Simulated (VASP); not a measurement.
# YCu (Pm-3m) in VASP: notebook

Runs on YCu. Level: r2SCAN. Tasks: single point.

Everything below comes from runs of VASP 6.6.1. Logs are shortened: lines on timing, memory, paths and dates and some standing lists are left out, and cuts for length are marked.

## 1. The cell of the first run

It takes space group Pm-3m (No. 221, cubic). Conventional cell: a = 3.458 Å, b = 3.458 Å, c = 3.458 Å, α = 90.00°, β = 90.00°, γ = 90.00°. Within 3.9 Å of Y (site symmetry m-3m) lie 8 Cu at 2.99 Å and 6 Y at 3.46 Å. Within 3.9 Å of Cu (site symmetry m-3m) lie 8 Y at 2.99 Å and 6 Cu at 3.46 Å.

## 2. Single point, r2SCAN

File POSCAR:

```
YCu
1.0
    3.4581153900      0.0000000000      0.0000000000
    0.0000000000      3.4581153900      0.0000000000
    0.0000000000      0.0000000000      3.4581153900
Y Cu
1 1
Direct
    0.0000000000      0.0000000000      0.0000000000
    0.5000000000      0.5000000000      0.5000000000
```

File INCAR.step1:

```
SYSTEM = YCu
PREC = Accurate ; ENCUT = 520
ISMEAR = -1 ; SIGMA = 0.03
LREAL = .FALSE. ; LASPH = .TRUE.
NELM = 100 ; NBANDS = 18
GGA = PE ; ALGO = Normal
EDIFF = 1E-4 ; LWAVE = .TRUE.
LCHARG = .FALSE.
```

File INCAR.step2:

```
SYSTEM = YCu
PREC = Accurate ; ENCUT = 520
EDIFF = 1E-6 ; ISMEAR = -1
SIGMA = 0.03 ; LREAL = .FALSE.
LASPH = .TRUE. ; NELM = 100
ALGO = Normal ; ISIF = 2
LWAVE = .FALSE. ; LCHARG = .TRUE.
METAGGA = R2SCAN ; LMIXTAU = .TRUE.
LELF = .TRUE. ; LVHAR = .TRUE.
NBANDS = 18 ; ISTART = 1
```

File KPOINTS:

```
regular mesh
0
G
  11 11 11
  0 0 0
```

Potentials or basis: VASP PAW PBE potentials, release 64 (Y_sv, Cu).

Run with:

```console
> cat potpaw_PBE.64/Y_sv/POTCAR potpaw_PBE.64/Cu/POTCAR > POTCAR
> cp INCAR.step1 INCAR
> mpirun -np 1 vasp_std > vasp.out
> cp INCAR.step2 INCAR
> mpirun -np 1 vasp_std > vasp.out
```

OUTCAR:

```text
SYSTEM = YCu
   PREC = Accurate
   ENCUT = 520
   EDIFF = 1E-6
   ISMEAR = -1
   LREAL = .FALSE.
   LASPH = .TRUE.
   NELM = 100
   ISIF = 2
   METAGGA = R2SCAN
   ISTART = 1

 ion  position               nearest neighbor table
   1  0.000  0.000  0.000-   2 2.99   2 2.99   2 2.99   2 2.99   2 2.99   2 2.99   2 2.99   2 2.99

   2  0.500  0.500  0.500-   1 2.99   1 2.99   1 2.99   1 2.99   1 2.99   1 2.99   1 2.99   1 2.99

  LATTYP: Found a simple cubic cell.
 ALAT       =     3.4581153900

  Lattice vectors:

 A1 = (   3.4581153900,   0.0000000000,   0.0000000000)
 A2 = (   0.0000000000,   3.4581153900,   0.0000000000)
 A3 = (   0.0000000000,   0.0000000000,   3.4581153900)

Analysis of symmetry for initial positions (statically):
=====================================================================
 Subroutine PRICEL returns:
 Original cell was already a primitive cell.

 Routine SETGRP: Setting up the symmetry group for a
 simple cubic supercell.

 Subroutine GETGRP returns: Found 48 space group operations
 (whereof 48 operations were pure point group operations)
 out of a pool of 48 trial point group operations.

The static configuration has the point symmetry O_h .

Analysis of symmetry for dynamics (positions and initial velocities):
=====================================================================
 Subroutine PRICEL returns:
 Original cell was already a primitive cell.

 Routine SETGRP: Setting up the symmetry group for a
 simple cubic supercell.

 Subroutine GETGRP returns: Found 48 space group operations
 (whereof 48 operations were pure point group operations)
 out of a pool of 48 trial point group operations.

The dynamic configuration has the point symmetry O_h .

 Subroutine INISYM returns: Found 48 space group operations
 (whereof 48 operations are pure point group operations),
 and found     1 'primitive' translations

----------------------------------------------------------------------------------------

                                     Primitive cell

  volume of cell :      41.3541

  direct lattice vectors                    reciprocal lattice vectors
     3.458115390  0.000000000  0.000000000     0.289174850  0.000000000  0.000000000
     0.000000000  3.458115390  0.000000000     0.000000000  0.289174850  0.000000000
     0.000000000  0.000000000  3.458115390     0.000000000  0.000000000  0.289174850

  length of vectors
     3.458115390  3.458115390  3.458115390     0.289174850  0.289174850  0.289174850

  position of ions in fractional coordinates (direct lattice)
     0.000000000  0.000000000  0.000000000
     0.500000000  0.500000000  0.500000000

  ion indices of the primitive-cell ions
   primitive index   ion index
                 1           1
                 2           2

----------------------------------------------------------------------------------------

 KPOINTS: regular mesh

Automatic generation of k-mesh.
 Grid dimensions read from file:
 generate k-points for:   11   11   11

 Generating k-lattice:

  Cartesian coordinates                     Fractional coordinates (reciprocal lattice)
     0.026288623  0.000000000  0.000000000     0.090909091  0.000000000  0.000000000
     0.000000000  0.026288623  0.000000000     0.000000000  0.090909091  0.000000000
     0.000000000  0.000000000  0.026288623     0.000000000  0.000000000  0.090909091

  Length of vectors
     0.026288623  0.026288623  0.026288623

  Shift w.r.t. Gamma in fractional coordinates (k-lattice)
     0.000000000  0.000000000  0.000000000

 Subroutine IBZKPT returns following result:
 ===========================================

 Found     56 irreducible k-points:

 Following reciprocal coordinates:
            Coordinates               Weight
  0.000000  0.000000  0.000000      1.000000
  0.090909  0.000000  0.000000      6.000000
  0.181818  0.000000  0.000000      6.000000
  0.272727  0.000000  0.000000      6.000000
  0.363636  0.000000  0.000000      6.000000
  0.454545  0.000000  0.000000      6.000000
[... 16 lines left out ...]
  0.181818  0.090909  0.090909     24.000000
  0.272727  0.090909  0.090909     24.000000
 [... further k-points ...]
   k-points           NKPTS =     56   k-points in BZ     NKDIM =     56   number of bands    NBANDS=     18
   number of dos      NEDOS =    301   number of ions     NIONS =      2
   total plane-waves  NPLWV =  21952
   dimension x,y,z NGX =    28 NGY =   28 NGZ =   28
   dimension x,y,z NGXF=    56 NGYF=   56 NGZF=   56
   ions per type =               1   1
   NGX,Y,Z   is equivalent  to a cutoff of  13.46, 13.46, 13.46 a.u.
   NGXF,Y,Z  is equivalent  to a cutoff of  26.92, 26.92, 26.92 a.u.
 SYSTEM =  YCu
   PREC   = accura    normal or accurate (medium, high low for compatibility)
   ISTART =      1    job   : 0-new  1-cont  2-samecut
   ICHARG =      0    charge: 1-file 2-atom 10-const
   ISPIN  =      1    spin polarized calculation?
   LNONCOLLINEAR =      F non collinear calculations
   LSORBIT =      F    spin-orbit coupling
   LASPH  =      T    aspherical Exc in radial PAW
   ENCUT  =  520.0 eV  38.22 Ry    6.18 a.u.   6.43  6.43  6.43*2*pi/ulx,y,z
   NELM   =    100;   NELMIN=  2; NELMDL=  0     # of ELM steps
   EDIFF  = 0.1E-05   stopping-criterion for ELM
   LREAL  =      F    real-space projection
   EDIFFG = 0.1E-04   stopping-criterion for IOM
   NSW    =      0    number of steps for IOM
   IBRION =     -1    ionic relax: 0-MD 1-quasi-New 2-CG
   NFREE  =      0    steps in history (QN), initial steepest desc. (CG)
   ISIF   =      2    stress and relaxation
   ISYM   =      2    0-nonsym 1-usesym 2-fastsym
   POTIM  = 0.5000    time-step for ionic-motion
   TEBEG  =    0.0;   TEEND  =   0.0 temperature during run
   PSTRESS=    0.0 pullay stress
   NELECT =      22.0000    total number of electrons
   NUPDOWN=      -1.0000    fix difference up-down
   EMIN   =  10.00;   EMAX   =-10.00  energy-range for DOS
   EFERMI =   0.00;   METHOD = LEGACY
   ISMEAR =    -1;   SIGMA  =   0.03  broadening in eV -4-tet -1-fermi 0-gaus
   EFERMI_NEDOS =   21; number of points for ismear=-14 and -15
   IALGO  =     38    algorithm
   IMIX   =      4    mixing-type and parameters
     AMIX     =   0.40;   BMIX     =  1.00
     AMIX_MAG =   1.60;   BMIX_MAG =  1.00
  volume/ion in A,a.u.               =      20.68       139.54
  Fermi-wavevector in a.u.,A,eV,Ry     =   1.326507  2.506735 23.941098  1.759621
  Thomas-Fermi vector in A             =   2.455889
   LORBIT       =      0    0 simple, 1 ext, 2 COOP (PROOUT), +10 PAW based schemes
   METAGGA = R2SCAN    functional components
   LHFCALC =     F    Hartree Fock is set to
   AEXX    =    0.0000 exact exchange contribution
   IVDW    =     0    specifies the selected vdW correction
   LEPSILON=     F    determine dielectric tensor
   LRPA    =     F    only Hartree local field effects (RPA)
 non-spin polarized calculation
  energy-cutoff  :      520.00
  volume of cell :       41.35
 maximum number of plane-waves:      1141
 NGX is ok and might be reduce to    28
   NGX = 13   NGY = 13   NGZ = 13

 number of electron      22.0000018 magnetization

 Free energy of the ion-electron system (eV)
  ---------------------------------------------------
  ext. energy  EPLUGINS =         0.00000000
  ---------------------------------------------------
  free energy    TOTEN  =       -31.58223097 eV

  energy without entropy =      -31.57697450  energy(sigma->0) =      -31.57960274

 E-fermi :   4.8071     XC(G=0): -11.4863

 val. band max:        4.8020831555   @ k =   0.4545   0.4545   0.0909
 cond. band min:       4.8184394399   @ k =   0.2727   0.1818   0.0000
 fundamental gap:      0.0163562844
 Fermi energy:         4.8070698274

 k-point     1 :       0.0000    0.0000    0.0000
  band No.  band energies     occupation
      1     -39.4442      2.00000
      2     -18.5908      2.00000
      3     -18.5908      2.00000
      4     -18.5908      2.00000
      5      -2.0485      2.00000
      6       1.0063      2.00000
[... 10 lines left out ...]
     17      11.0763      0.00000
     18      11.0763      0.00000

 k-point     2 :       0.0909    0.0000    0.0000
  band No.  band energies     occupation
      1     -39.4413      2.00000
      2     -18.6292      2.00000
      3     -18.5876      2.00000
      4     -18.5876      2.00000
      5      -1.9060      2.00000
      6       1.0350      2.00000
[... 10 lines left out ...]
     17      11.8294      0.00000
     18      11.8294      0.00000

 k-point     3 :       0.1818    0.0000    0.0000
  band No.  band energies     occupation
      1     -39.4335      2.00000
      2     -18.7306      2.00000
      3     -18.5788      2.00000
      4     -18.5788      2.00000
      5      -1.4939      2.00000
      6       1.1138      2.00000
[... 10 lines left out ...]
     17      13.0229      0.00000
     18      13.0229      0.00000

 k-point     4 :       0.2727    0.0000    0.0000
  band No.  band energies     occupation
      1     -39.4231      2.00000
      2     -18.8604      2.00000
      3     -18.5674      2.00000
      4     -18.5674      2.00000
      5      -0.8525      2.00000
      6       1.2212      2.00000
[... 375 lines left out ...]
      4     -18.6190      2.00000
      5      -1.6306      2.00000
      6       1.1076      2.00000
[... 10 lines left out ...]
     17      11.7713      0.00000
     18      12.1904      0.00000

 k-point    23 :       0.1818    0.0909    0.0909
  band No.  band energies     occupation
      1     -39.4277      2.00000
      2     -18.7228      2.00000
      3     -18.6150      2.00000
      4     -18.6099      2.00000
      5      -1.2375      2.00000
      6       1.1737      2.00000
[... 10 lines left out ...]
     17      12.8725      0.00000
     18      12.9615      0.00000

 k-point    24 :       0.2727    0.0909    0.0909
  band No.  band energies     occupation
      1     -39.4175      2.00000
      2     -18.8507      2.00000
      3     -18.6024      2.00000
      4     -18.5980      2.00000
      5      -0.6320      2.00000
      6       1.2631      2.00000
[... 10 lines left out ...]
     17      13.7019      0.00000
     18      14.1243      0.00000

 [... further k-points ...]

------------------------ aborting loop because EDIFF is reached ----------------------------------------

  FORCE on cell =-STRESS in cart. coord.  units (eV):
  Direction    XX          YY          ZZ          XY          YZ          ZX
  --------------------------------------------------------------------------------------
  -------------------------------------------------------------------------------------
  Total        0.0923470      0.0923470      0.0923470      0.0000000     -0.0000000     -0.0000000
  in kB        3.5777903      3.5777903      3.5777903      0.0000000     -0.0000000     -0.0000000
  external PRESSURE =       3.5777903 kB  Pullay stress =       0.0000000 kB

 VOLUME and BASIS-vectors are now :
 -----------------------------------------------------------------------------
  energy-cutoff  :      520.00
  volume of cell :       41.35
      direct lattice vectors                 reciprocal lattice vectors
     3.458115390  0.000000000  0.000000000     0.289174850  0.000000000  0.000000000
     0.000000000  3.458115390  0.000000000     0.000000000  0.289174850  0.000000000
     0.000000000  0.000000000  3.458115390     0.000000000  0.000000000  0.289174850

 POSITION                                       TOTAL-FORCE (eV/Angst)
 -----------------------------------------------------------------------------------
      0.00000      0.00000      0.00000         0.000000      0.000000      0.000000
      1.72906      1.72906      1.72906         0.000000      0.000000      0.000000
 -----------------------------------------------------------------------------------
    total drift:                                0.000000      0.000000      0.000000

  FREE ENERGIE OF THE ION-ELECTRON SYSTEM (eV)
  ---------------------------------------------------
  free  energy   TOTEN  =       -31.5822309713 eV

  energy  without entropy=      -31.5769745043  energy(sigma->0) =      -31.57960274
```

It took 76 s on 1 thread of Intel Xeon 6975P-C (Granite Rapids), shared host; peak memory 0.21 GiB.

What came out:

- Free energy: -31.5822 eV
- Pressure: 0.4 GPa
- Band gap on the k mesh: zero (bands 11 and 12 overlap by 2.39 eV)

Levels at points of the mesh, in eV from the Fermi level:
| k point | band 7 | band 8 | band 9 | band 10 | band 11 | band 12 | band 13 | band 14 | band 15 | band 16 |
| --- | --- | --- | --- | --- | --- | --- | --- | --- | --- | --- |
| (0.00, 0.00, 0.00) | -3.80 | -3.04 | -3.04 | -3.04 | 0.65 | 0.65 | 5.07 | 5.07 | 5.07 | 6.27 |

Caveat: the PAW data sets were made with another functional, which shifts forces and pressure a little.

## 3. Single point, r2SCAN

POSCAR is that of step 2.

File INCAR.step1:

```
PREC = Accurate
ENCUT = 520
ISMEAR = -1
SIGMA = 0.03
LREAL = False
LASPH = True
NELM = 100
NBANDS = 18
GGA = PE
ALGO = Normal
EDIFF = 1E-4
LWAVE = True
LCHARG = False
```

File INCAR.step2:

```
PREC = Accurate
ENCUT = 520
EDIFF = 1E-7
ISMEAR = -1
SIGMA = 0.03
LREAL = False
LASPH = True
NELM = 100
ALGO = Normal
ISIF = 2
LWAVE = False
LCHARG = False
METAGGA = R2SCAN
LMIXTAU = True
NBANDS = 18
ISTART = 1
```

File KPOINTS:

```
regular mesh
0
Gamma
  11 11 11
```

Potentials or basis: VASP PAW PBE potentials, release 64 (Y_sv, Cu).

Run with:

```console
> cat potpaw_PBE.64/Y_sv/POTCAR potpaw_PBE.64/Cu/POTCAR > POTCAR
> cp INCAR.step1 INCAR
> mpirun -np 1 vasp_std > vasp.out
> cp INCAR.step2 INCAR
> mpirun -np 1 vasp_std > vasp.out
```

Run time: 84 s. Hardware: 1 thread of Intel Xeon 6975P-C (Granite Rapids), shared host; peak memory 0.21 GiB.

Results (log left out):

* Free energy: -31.5822 eV
* Pressure: 0.4 GPa
* Band gap on the k mesh: zero (bands 11 and 12 overlap by 2.39 eV)

Levels at points of the mesh, in eV from the Fermi level:
```csv
k point,band 9,band 10,band 11,band 12,band 13,band 14
"(0.00, 0.00, 0.00)",-3.04,-3.04,0.65,0.65,5.07,5.07
```

Caveat: the PAW data sets were made with another functional, which shifts forces and pressure a little.
